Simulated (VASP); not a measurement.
# TePd (scan) (P6_3/mmc) in VASP: single point with r2SCAN

Aim: the single point of TePd (scan) with r2SCAN.

Program: VASP 6.6.1. These are calculated values, not measurements. Logs are shortened: lines on timing, memory, paths and dates and some standing lists are left out, and cuts for length are marked.

## Step 1: The crystal as given

It takes space group P6_3/mmc (No. 194, hexagonal). Conventional cell: a = 4.182 Å, b = 4.182 Å, c = 5.739 Å, α = 90.00°, β = 90.00°, γ = 120.00°. Te (site symmetry -6m2) is surrounded by 6 Pd at 2.81 Å. Around Pd (site symmetry -3m) lie 6 Te at 2.81 Å and 2 Pd at 2.87 Å.

## Step 2: Single point, r2SCAN

File POSCAR:

```
TePd
1.0
    4.1822880843      0.0000000000      0.0000000000
   -2.0911440422      3.6219677270      0.0000000000
    0.0000000000      0.0000000000      5.7389262632
Te Pd
2 2
Direct
    0.3333333333      0.6666666667      0.2500000000
    0.6666666667      0.3333333333      0.7500000000
    0.0000000000      0.0000000000      0.0000000000
    0.0000000000      0.0000000000      0.5000000000
```

File INCAR.step1:

```
  PREC = Accurate
  ENCUT = 520
  ISMEAR = 0
  SIGMA = 0.1
  LREAL = F
  LASPH = T
  NELM = 100
  NBANDS = 24
  GGA = PE
  ALGO = Normal
  EDIFF = 1E-4
  LWAVE = T
  LCHARG = F
```

File INCAR.step2:

```
  PREC = Accurate
  ENCUT = 520
  EDIFF = 1E-6
  ISMEAR = 0
  SIGMA = 0.1
  LREAL = F
  LASPH = T
  NELM = 100
  ALGO = Normal
  ISIF = 2
  LWAVE = F
  LCHARG = T
  METAGGA = R2SCAN
  LMIXTAU = T
  LELF = T
  LVHAR = T
  NBANDS = 24
  ISTART = 1
```

File KPOINTS:

```
Automatic mesh
0
Gamma
  12 12 8
```

Potentials or basis: VASP PAW PBE potentials, release 64 (Te, Pd).

On the command line:

```console
> cat potpaw_PBE.64/Te/POTCAR potpaw_PBE.64/Pd/POTCAR > POTCAR
> cp INCAR.step1 INCAR
> mpirun -np 1 vasp_std > vasp.out
> cp INCAR.step2 INCAR
> mpirun -np 1 vasp_std > vasp.out
```

OUTCAR:

```text
PREC = Accurate
   ENCUT = 520
   EDIFF = 1E-6
   ISMEAR = 0
   LREAL = F
   LASPH = T
   NELM = 100
   ISIF = 2
   METAGGA = R2SCAN
   ISTART = 1

 ion  position               nearest neighbor table
   1  0.333  0.667  0.250-   3 2.81   4 2.81   3 2.81   4 2.81   3 2.81   4 2.81
   2  0.667  0.333  0.750-   3 2.81   4 2.81   3 2.81   4 2.81   3 2.81   4 2.81
   3  0.000  0.000  0.000-   1 2.81   2 2.81   2 2.81   1 2.81   2 2.81   1 2.81   4 2.87   4 2.87

   4  0.000  0.000  0.500-   1 2.81   2 2.81   2 2.81   1 2.81   2 2.81   1 2.81   3 2.87   3 2.87

  LATTYP: Found a hexagonal cell.
 ALAT       =     4.1822880843
 C/A-ratio  =     1.3721977414

  Lattice vectors:

 A1 = (   4.1822880843,   0.0000000000,   0.0000000000)
 A2 = (  -2.0911440422,   3.6219677270,   0.0000000000)
 A3 = (   0.0000000000,   0.0000000000,   5.7389262632)

Analysis of symmetry for initial positions (statically):
=====================================================================
 Subroutine PRICEL returns:
 Original cell was already a primitive cell.

 Routine SETGRP: Setting up the symmetry group for a
 hexagonal supercell.

 Subroutine GETGRP returns: Found 24 space group operations
 (whereof 12 operations were pure point group operations)
 out of a pool of 24 trial point group operations.

The static configuration has the point symmetry D_3d.
 The point group associated with its full space group is D_6h.

Analysis of symmetry for dynamics (positions and initial velocities):
=====================================================================
 Subroutine PRICEL returns:
 Original cell was already a primitive cell.

 Routine SETGRP: Setting up the symmetry group for a
 hexagonal supercell.

 Subroutine GETGRP returns: Found 24 space group operations
 (whereof 12 operations were pure point group operations)
 out of a pool of 24 trial point group operations.

The dynamic configuration has the point symmetry D_3d.
 The point group associated with its full space group is D_6h.

 Subroutine INISYM returns: Found 24 space group operations
 (whereof 12 operations are pure point group operations),
 and found     1 'primitive' translations

----------------------------------------------------------------------------------------

                                     Primitive cell

  volume of cell :      86.9339

  direct lattice vectors                    reciprocal lattice vectors
     4.182288084  0.000000000  0.000000000     0.239103567  0.138046509  0.000000000
    -2.091144042  3.621967727  0.000000000     0.000000000  0.276093018  0.000000000
     0.000000000  0.000000000  5.738926263     0.000000000  0.000000000  0.174248623

  length of vectors
     4.182288084  4.182288084  5.738926263     0.276093018  0.276093018  0.174248623

  position of ions in fractional coordinates (direct lattice)
     0.333333333  0.666666667  0.250000000
     0.666666667  0.333333333  0.750000000
     0.000000000  0.000000000  0.000000000
     0.000000000  0.000000000  0.500000000

  ion indices of the primitive-cell ions
   primitive index   ion index
                 1           1
                 2           2
                 3           3
                 4           4

----------------------------------------------------------------------------------------

 KPOINTS: Automatic mesh

Automatic generation of k-mesh.
 Grid dimensions read from file:
 generate k-points for:   12   12    8

 Generating k-lattice:

  Cartesian coordinates                     Fractional coordinates (reciprocal lattice)
     0.019925297  0.011503876  0.000000000     0.083333333  0.000000000  0.000000000
     0.000000000  0.023007751  0.000000000     0.000000000  0.083333333  0.000000000
     0.000000000  0.000000000  0.021781078     0.000000000  0.000000000  0.125000000

  Length of vectors
     0.023007751  0.023007751  0.021781078

  Shift w.r.t. Gamma in fractional coordinates (k-lattice)
     0.000000000  0.000000000  0.000000000

 Subroutine IBZKPT returns following result:
 ===========================================

 Found     95 irreducible k-points:

 Following reciprocal coordinates:
            Coordinates               Weight
  0.000000  0.000000  0.000000      1.000000
  0.083333 -0.000000  0.000000      6.000000
  0.166667 -0.000000  0.000000      6.000000
  0.250000 -0.000000  0.000000      6.000000
  0.333333 -0.000000  0.000000      6.000000
  0.416667 -0.000000  0.000000      6.000000
[... 16 lines left out ...]
  0.250000 -0.000000  0.125000     12.000000
  0.333333 -0.000000  0.125000     12.000000
 [... further k-points ...]
   k-points           NKPTS =     95   k-points in BZ     NKDIM =     95   number of bands    NBANDS=     24
   number of dos      NEDOS =    301   number of ions     NIONS =      4
   total plane-waves  NPLWV =  49152
   dimension x,y,z NGX =    32 NGY =   32 NGZ =   48
   dimension x,y,z NGXF=    64 NGYF=   64 NGZF=   96
   ions per type =               2   2
   NGX,Y,Z   is equivalent  to a cutoff of  12.72, 12.72, 13.90 a.u.
   NGXF,Y,Z  is equivalent  to a cutoff of  25.44, 25.44, 27.81 a.u.
 SYSTEM =  unknown system
   PREC   = accura    normal or accurate (medium, high low for compatibility)
   ISTART =      1    job   : 0-new  1-cont  2-samecut
   ICHARG =      0    charge: 1-file 2-atom 10-const
   ISPIN  =      1    spin polarized calculation?
   LNONCOLLINEAR =      F non collinear calculations
   LSORBIT =      F    spin-orbit coupling
   LASPH  =      T    aspherical Exc in radial PAW
   ENCUT  =  520.0 eV  38.22 Ry    6.18 a.u.   7.78  7.78 10.67*2*pi/ulx,y,z
   NELM   =    100;   NELMIN=  2; NELMDL=  0     # of ELM steps
   EDIFF  = 0.1E-05   stopping-criterion for ELM
   LREAL  =      F    real-space projection
   EDIFFG = 0.1E-04   stopping-criterion for IOM
   NSW    =      0    number of steps for IOM
   IBRION =     -1    ionic relax: 0-MD 1-quasi-New 2-CG
   NFREE  =      0    steps in history (QN), initial steepest desc. (CG)
   ISIF   =      2    stress and relaxation
   ISYM   =      2    0-nonsym 1-usesym 2-fastsym
   POTIM  = 0.5000    time-step for ionic-motion
   TEBEG  =    0.0;   TEEND  =   0.0 temperature during run
   PSTRESS=    0.0 pullay stress
   NELECT =      32.0000    total number of electrons
   NUPDOWN=      -1.0000    fix difference up-down
   EMIN   =  10.00;   EMAX   =-10.00  energy-range for DOS
   EFERMI =   0.00;   METHOD = LEGACY
   ISMEAR =     0;   SIGMA  =   0.10  broadening in eV -4-tet -1-fermi 0-gaus
   EFERMI_NEDOS =   21; number of points for ismear=-14 and -15
   IALGO  =     38    algorithm
   IMIX   =      4    mixing-type and parameters
     AMIX     =   0.40;   BMIX     =  1.00
     AMIX_MAG =   1.60;   BMIX_MAG =  1.00
  volume/ion in A,a.u.               =      21.73       146.66
  Fermi-wavevector in a.u.,A,eV,Ry     =   1.173262  2.217144 18.729023  1.376544
  Thomas-Fermi vector in A             =   2.309678
   LORBIT       =      0    0 simple, 1 ext, 2 COOP (PROOUT), +10 PAW based schemes
   METAGGA = R2SCAN    functional components
   LHFCALC =     F    Hartree Fock is set to
   AEXX    =    0.0000 exact exchange contribution
   IVDW    =     0    specifies the selected vdW correction
   LEPSILON=     F    determine dielectric tensor
   LRPA    =     F    only Hartree local field effects (RPA)
 non-spin polarized calculation
 Gauss-broadening in eV      SIGMA  =   0.10
  energy-cutoff  :      520.00
  volume of cell :       86.93
 maximum number of plane-waves:      2374
 NGX is ok and might be reduce to    32
   NGX = 15   NGY = 15   NGZ = 21

 number of electron      31.9999994 magnetization

 Free energy of the ion-electron system (eV)
  ---------------------------------------------------
  ext. energy  EPLUGINS =         0.00000000
  ---------------------------------------------------
  free energy    TOTEN  =       -98.17432266 eV

  energy without entropy =      -98.16131267  energy(sigma->0) =      -98.16781767

 E-fermi :   8.7271     XC(G=0): -11.6379

 val. band max:        8.7216021143   @ k =   0.0000   0.0000   0.1250
 cond. band min:       8.7296202136   @ k =   0.3333   0.2500   0.0000
 fundamental gap:      0.0080180993
 Fermi energy:         8.7270900341

 k-point     1 :       0.0000    0.0000    0.0000
  band No.  band energies     occupation
      1      -5.0893      2.00000
      2      -2.7308      2.00000
      3       2.1082      2.00000
      4       3.2035      2.00000
      5       3.2035      2.00000
      6       4.2719      2.00000
[... 16 lines left out ...]
     23      17.2078      0.00000
     24      17.2078      0.00000

 k-point     2 :       0.0833   -0.0000    0.0000
  band No.  band energies     occupation
      1      -5.0256      2.00000
      2      -2.7532      2.00000
      3       2.1968      2.00000
      4       3.2276      2.00000
      5       3.2663      2.00000
      6       4.2512      2.00000
[... 16 lines left out ...]
     23      16.3062      0.00000
     24      16.6860      0.00000

 k-point     3 :       0.1667   -0.0000    0.0000
  band No.  band energies     occupation
      1      -4.8398      2.00000
      2      -2.8171      2.00000
      3       2.4566      2.00000
      4       3.2916      2.00000
      5       3.4427      2.00000
      6       4.1225      2.00000
[... 16 lines left out ...]
     23      15.3747      0.00000
     24      15.8581      0.00000
[... 514 lines left out ...]
 k-point    23 :       0.2500   -0.0000    0.1250
  band No.  band energies     occupation
      1      -4.5012      2.00000
      2      -2.9963      2.00000
      3       2.7755      2.00000
      4       3.4164      2.00000
      5       3.5783      2.00000
      6       3.9895      2.00000
[... 16 lines left out ...]
     23      15.8340      0.00000
     24      16.5003      0.00000

 k-point    24 :       0.3333   -0.0000    0.1250
  band No.  band energies     occupation
      1      -4.1543      2.00000
      2      -3.0934      2.00000
      3       2.7779      2.00000
      4       3.2123      2.00000
      5       3.4669      2.00000
      6       4.3417      2.00000
[... 16 lines left out ...]
     23      16.3559      0.00000
     24      17.5301      0.00000

 [... further k-points ...]

------------------------ aborting loop because EDIFF is reached ----------------------------------------

  FORCE on cell =-STRESS in cart. coord.  units (eV):
  Direction    XX          YY          ZZ          XY          YZ          ZX
  --------------------------------------------------------------------------------------
  -------------------------------------------------------------------------------------
  Total        0.0401878      0.0401878      0.0659801     -0.0000000      0.0000000      0.0000000
  in kB        0.7406537      0.7406537      1.2160017     -0.0000000      0.0000000      0.0000000
  external PRESSURE =       0.8991030 kB  Pullay stress =       0.0000000 kB

 VOLUME and BASIS-vectors are now :
 -----------------------------------------------------------------------------
  energy-cutoff  :      520.00
  volume of cell :       86.93
      direct lattice vectors                 reciprocal lattice vectors
     4.182288084  0.000000000  0.000000000     0.239103567  0.138046509  0.000000000
    -2.091144042  3.621967727  0.000000000     0.000000000  0.276093018  0.000000000
     0.000000000  0.000000000  5.738926263     0.000000000  0.000000000  0.174248623

 POSITION                                       TOTAL-FORCE (eV/Angst)
 -----------------------------------------------------------------------------------
     -0.00000      2.41465      1.43473         0.000000      0.000000      0.000000
      2.09114      1.20732      4.30419        -0.000000     -0.000000      0.000000
      0.00000      0.00000      0.00000         0.000000      0.000000      0.000000
      0.00000      0.00000      2.86946         0.000000      0.000000      0.000000
 -----------------------------------------------------------------------------------
    total drift:                               -0.000000      0.000000      0.000000

  FREE ENERGIE OF THE ION-ELECTRON SYSTEM (eV)
  ---------------------------------------------------
  free  energy   TOTEN  =       -98.1743226604 eV

  energy  without entropy=      -98.1613126744  energy(sigma->0) =      -98.16781767
```

It took 7.7 min on 1 thread of Intel Xeon Platinum 8124M at 3.00GHz (Skylake/Cascade Lake), shared host; peak memory 0.35 GiB.

What came out:

```
Free energy            : -98.1743 eV
Pressure               : 0.1 GPa
Band gap on the k mesh : none (metal or under the smearing width)
```

Levels at points of the mesh, in eV from the Fermi level:
```csv
k point,band 14,band 15,band 16,band 17,band 18,band 19
"(0.00, 0.00, 0.00)",-1.19,-0.39,0.37,1.76,1.76,2.79
"(0.50, 0.00, 0.00)",-2.23,-2.22,-1.54,0.81,2.20,4.17
"(0.00, 0.00, 0.50)",-1.84,0.81,0.81,0.81,0.81,4.82
"(0.50, 0.00, 0.50)",-2.67,-0.44,-0.44,0.47,0.47,3.61
```

Caveat: the PAW data sets were made with another functional, which shifts forces and pressure a little.
